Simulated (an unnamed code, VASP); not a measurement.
## YSb in two plane-wave programs

Wanted: the spread between two codes on one cell, functional and k mesh. The cell is taken from a series of VASP runs on this material, whose earlier steps may have relaxed, scaled or displaced it; both programs get it as it stands.

Calculated with the unnamed code; plane waves, with VASP 6.6.1 beside it; relaxation of cell and atoms at HSE06.

### 1. Starting point

It takes space group Fm-3m (No. 225, cubic). Conventional cell: a = 6.190 Å, b = 6.190 Å, c = 6.190 Å, α = 90.00°, β = 90.00°, γ = 90.00°. Nearest to Sb lie 6 Y at 3.10 Å. Nearest to Y lie 6 Sb at 3.10 Å. Farther neighbours are not listed.

Coordinates:

```cif
data_structure
_symmetry_space_group_name_H-M 'Fm-3m'
_symmetry_Int_Tables_number 225
_cell_length_a 6.1900
_cell_length_b 6.1900
_cell_length_c 6.1900
_cell_angle_alpha 90.000
_cell_angle_beta 90.000
_cell_angle_gamma 90.000
_cell_volume 237.18
loop_
_atom_site_label
_atom_site_type_symbol
_atom_site_symmetry_multiplicity
_atom_site_Wyckoff_symbol
_atom_site_fract_x
_atom_site_fract_y
_atom_site_fract_z
_atom_site_occupancy
Sb1 Sb 4 a 0.00000 0.00000 0.00000 1
Y1 Y 4 b 0.50000 0.00000 0.00000 1
```

### 2. VASP: relaxation of cell and atoms, HSE06

The relaxed volume is the usual yardstick between codes: its relative difference is about their pressure difference at one cell divided by the bulk modulus.

Lines of VASP's logs that name or quote its potential files are left out.

The run reads the wave functions of an earlier VASP run, which isn't shown here.

Input file INCAR:

```
SYSTEM = YSb
PREC = Accurate
ENCUT = 450
EDIFF = 1E-06
NELM = 100
ISMEAR = 0
SIGMA = 0.03
LREAL = .FALSE.
ALGO = Normal
LHFCALC = .TRUE.
AEXX = 0.25
GGA = PE
HFSCREEN = 0.2
LASPH = .TRUE.
PRECFOCK = Fast
LORBIT = 11
LWAVE = .FALSE.
LCHARG = .FALSE.
KPAR = 2
IBRION = 2
NSW = 50
ISIF = 3
EDIFFG = -0.01
```

Input file POSCAR:

```
YSb
1.0
    0.0000000000      3.0950000000      3.0950000000
    3.0950000000      0.0000000000      3.0950000000
    3.0950000000      3.0950000000      0.0000000000
Sb Y
1 1
Direct
    0.0000000000      0.0000000000      0.0000000000
    0.5000000000      0.5000000000      0.5000000000
```

Input file KPOINTS:

```
Automatic mesh
0
Gamma
4 4 4
0 0 0
```

PAW data sets: Sb and Y_sv (PBE family, release 64).

On the command line:

```console
$ mpirun -np 2 vasp_std
```

Numbers of over 12 decimals in the logs are rounded to 6 here.

The program printed:

```text
[banner, memory and clock lines left out]
running    2 mpi-ranks, on    1 nodes
 distrk:  each k-point on    1 cores,    2 groups
 distr:  one band on    1 cores,    1 groups

 POSCAR found type information on POSCAR SbY
 POSCAR found :  2 types and       2 ions
 LDA part: xc-table for (Slater+PW92), standard interpolation
 found WAVECAR, reading the header
 POSCAR, INCAR and KPOINTS ok, starting setup
 FFT: planning ... GRIDC
 FFT: planning ... GRID_SOFT
 FFT: planning ... GRID
 reading WAVECAR
 the WAVECAR file was read successfully
 initial charge from wavefunction
 entering main loop
       N       E                     dE             d eps       ncg     rms          rms(c)
DAV:   1    -0.152224880405E+02   -0.15222E+02   -0.22676E+00   192   0.896E+00    0.203E+01
DAV:   2    -0.152332958206E+02   -0.10808E-01   -0.36932E-02   216   0.153E+00    0.130E+01
DAV:   3    -0.152284925953E+02    0.48032E-02   -0.63376E-03   204   0.575E-01    0.806E+00
DAV:   4    -0.152275575909E+02    0.93500E-03   -0.30562E-03   260   0.305E-01    0.481E+00
DAV:   5    -0.152273767153E+02    0.18088E-03   -0.49956E-04   260   0.107E-01    0.286E+00
DAV:   6    -0.152273047451E+02    0.71970E-04   -0.76057E-05   284   0.475E-02    0.169E+00
DAV:   7    -0.152272820964E+02    0.22649E-04   -0.18931E-05   224   0.286E-02    0.997E-01
DAV:   8    -0.152272783935E+02    0.37029E-05   -0.69661E-06   232   0.181E-02    0.586E-01
DAV:   9    -0.152272789478E+02   -0.55433E-06   -0.19748E-06   192   0.104E-02
   1 F= -.15227279E+02 E0= -.15227279E+02  d E =-.152273E+02
 curvature:   0.00 expect dE= 0.000E+00 dE for cont linesearch  0.000E+00
 trial: gam= 0.00000 g(F)=  0.498E-46 g(S)=  0.351E-02 ort = 0.000E+00 (trialstep = 0.100E+01)
 search vector abs. value=  0.351E-02
 bond charge predicted
       N       E                     dE             d eps       ncg     rms          rms(c)
DAV:   1    -0.152422313701E+02   -0.14953E-01   -0.38768E-01   208   0.502E+00    0.102E+00
DAV:   2    -0.152343567062E+02    0.78747E-02   -0.32630E-02   220   0.145E+00    0.695E-01
DAV:   3    -0.152280154537E+02    0.63413E-02   -0.78683E-03   260   0.676E-01    0.468E-01
DAV:   4    -0.152271418094E+02    0.87364E-03   -0.52289E-03   280   0.416E-01    0.388E-01
DAV:   5    -0.152273790427E+02   -0.23723E-03   -0.13375E-03   292   0.192E-01    0.280E-01
DAV:   6    -0.152275771230E+02   -0.19808E-03   -0.36664E-04   292   0.903E-02    0.178E-01
DAV:   7    -0.152276769187E+02   -0.99796E-04   -0.10517E-04   296   0.443E-02    0.110E-01
DAV:   8    -0.152277190310E+02   -0.42112E-04   -0.26659E-05   284   0.267E-02    0.612E-02
DAV:   9    -0.152277354083E+02   -0.16377E-04   -0.65777E-06   280   0.169E-02    0.362E-02
DAV:  10    -0.152277420021E+02   -0.65939E-05   -0.19530E-06   216   0.113E-02    0.195E-02
DAV:  11    -0.152277448509E+02   -0.28488E-05   -0.54551E-07   144   0.795E-03    0.110E-02
DAV:  12    -0.152277459866E+02   -0.11357E-05   -0.29715E-07   116   0.583E-03    0.625E-03
DAV:  13    -0.152277466197E+02   -0.63305E-06   -0.16035E-07   116   0.400E-03
   2 F= -.15227747E+02 E0= -.15227747E+02  d E =-.467672E-03
 trial-energy change:   -0.000468  1 .order   -0.000383   -0.003511    0.002745
 step:   0.5810(harm=  0.5612)  dis= 0.00000  next Energy=   -15.228316 (dE=-0.104E-02)
 bond charge predicted
       N       E                     dE             d eps       ncg     rms          rms(c)
DAV:   1    -0.152308332750E+02   -0.30873E-02   -0.67106E-02   212   0.210E+00    0.389E-01
DAV:   2    -0.152295468985E+02    0.12864E-02   -0.62784E-03   232   0.608E-01    0.269E-01
DAV:   3    -0.152283894540E+02    0.11574E-02   -0.13938E-03   260   0.281E-01    0.193E-01
DAV:   4    -0.152282240397E+02    0.16541E-03   -0.91334E-04   280   0.178E-01    0.162E-01
DAV:   5    -0.152282613089E+02   -0.37269E-04   -0.24514E-04   292   0.817E-02    0.121E-01
DAV:   6    -0.152282925271E+02   -0.31218E-04   -0.67795E-05   300   0.380E-02    0.757E-02
DAV:   7    -0.152283067736E+02   -0.14247E-04   -0.17511E-05   292   0.179E-02    0.473E-02
DAV:   8    -0.152283118917E+02   -0.51181E-05   -0.45489E-06   260   0.111E-02    0.263E-02
DAV:   9    -0.152283134784E+02   -0.15866E-05   -0.10634E-06   196   0.703E-03    0.155E-02
DAV:  10    -0.152283136781E+02   -0.19978E-06   -0.33276E-07   124   0.515E-03
   3 F= -.15228314E+02 E0= -.15228314E+02  d E =-.103473E-02
 curvature:  -0.28 expect dE=-0.188E-06 dE for cont linesearch -0.188E-06
 trial: gam=-0.01364 g(F)=  0.129E-51 g(S)=  0.672E-06 ort = 0.486E-04 (trialstep = 0.916E+00)
 search vector abs. value=  0.229E-09
 reached required accuracy - stopping structural energy minimisation
```

Parts of OUTCAR (step 2):

```text
ion  position               nearest neighbor table
   1  0.000  0.000  0.000-   2 3.10   2 3.10   2 3.10   2 3.10   2 3.10   2 3.10
   2  0.500  0.500  0.500-   1 3.10   1 3.10   1 3.10   1 3.10   1 3.10   1 3.10

  LATTYP: Found a face centered cubic cell.
 ALAT       =     6.1900000000

 Subroutine GETGRP returns: Found 48 space group operations
 (whereof 48 operations were pure point group operations)

The static configuration has the point symmetry O_h .

 Found      8 irreducible k-points:

   k-points           NKPTS =      8   k-points in BZ     NKDIM =     64   number of bands    NBANDS=     12

   dimension x,y,z NGX =    30 NGY =   30 NGZ =   30
   dimension x,y,z NGXF=    60 NGYF=   60 NGZF=   60

   ENCUT  =  450.0 eV  33.07 Ry    5.75 a.u.   7.57  7.57  7.57*2*pi/ulx,y,z

   NELECT =      16.0000    total number of electrons

 k-points in reciprocal lattice and weights: Automatic mesh
   0.00000000  0.00000000  0.00000000       0.016
   0.25000000  0.00000000  0.00000000       0.125
   0.50000000  0.00000000  0.00000000       0.062
   0.25000000  0.25000000  0.00000000       0.094
   0.50000000  0.25000000  0.00000000       0.375
  -0.25000000  0.25000000  0.00000000       0.188
   0.50000000  0.50000000  0.00000000       0.047
  -0.25000000  0.50000000  0.25000000       0.094

  exchange ACFDT corr.  =         0.00000000  see jH, gK, PRB 81, 115126

 average (electrostatic) potential at core
       1 -82.4396       2 -31.6284

 E-fermi :   5.1095

 k-point     1 :       0.0000    0.0000    0.0000
  band No.  band energies     occupation
      1     -41.1542      2.00000
      2     -19.7540      2.00000
      3     -19.7540      2.00000
      4     -19.7540      2.00000
      5      -6.0360      2.00000
      6       5.7307      0.00000
      7       5.7307      0.00000
      8       5.7307      0.00000
      9       6.6608      0.00000
     10       6.6608      0.00000
    ...

 k-point     2 :       0.2500    0.0000    0.0000
  band No.  band energies     occupation
    ...
      4     -19.7560      2.00000
      5      -5.3358      2.00000
      6       2.3705      2.00000
      7       3.8004      2.00000
      8       3.8004      2.00000
      9       7.4219      0.00000
     10       7.4952      0.00000
     11       7.4952      0.00000
     12      10.0343      0.00000

 k-point     3 :       0.5000    0.0000    0.0000
  band No.  band energies     occupation
    ...
      4     -19.7580      2.00000
      5      -4.3243      2.00000
      6       0.1776      2.00000
      7       2.9235      2.00000
      8       2.9235      2.00000
      9       8.7632      0.00000
     10       8.7632      0.00000
     11       8.8563      0.00000
     12       9.0070      0.00000

  Total       -0.0030478     -0.0030478     -0.0030478      0.0000000     -0.0000000      0.0000000
  in kB       -0.0831210     -0.0831210     -0.0831210      0.0000000     -0.0000000      0.0000000
  external PRESSURE =      -0.0831210 kB  Pullay stress =       0.0000000 kB

  energy-cutoff  :      450.00
  volume of cell :       58.75
      direct lattice vectors                 reciprocal lattice vectors
     0.000000000  3.085445677  3.085445677    -0.162051143  0.162051143  0.162051143
     3.085445677  0.000000000  3.085445677     0.162051143 -0.162051143  0.162051143
     3.085445677  3.085445677 -0.000000000     0.162051143  0.162051143 -0.162051143

 POSITION                                       TOTAL-FORCE (eV/Angst)
 -----------------------------------------------------------------------------------
      0.00000      0.00000      0.00000        -0.000000     -0.000000      0.000000
      3.08545      3.08545      3.08545         0.000000      0.000000     -0.000000
 -----------------------------------------------------------------------------------
    total drift:                                0.000000     -0.000000      0.000000

  FREE ENERGIE OF THE ION-ELECTRON SYSTEM (eV)
  ---------------------------------------------------
  free  energy   TOTEN  =       -15.2283136781 eV

  energy  without entropy=      -15.2283136781  energy(sigma->0) =      -15.22831368

 reached required accuracy - stopping structural energy minimisation

 total charge
# of ion       s       p       d       f       tot
--------------------------------------------------
    1        1.130   1.689   0.012   0.000   2.830
    2        2.156   6.311   0.863   0.030   9.359
--------------------------------------------------
tot          3.286   8.000   0.875   0.030  12.190

[... 3 further parts left out ...]
```

[end of part 1 of 2]

[Lines on the potential files, build, host, timing and source positions are cut from VASP's logs without a mark.]

[Logs are printed without paths, hosts, clocks, repeated set-up lines and the standing remarks that a program may print on its own settings, such as how far it seeks lower states.]

[Hosts, paths, dates, database ids (printed as entryN), source tags and the programs' standing remarks are cut or masked in the printed files.]
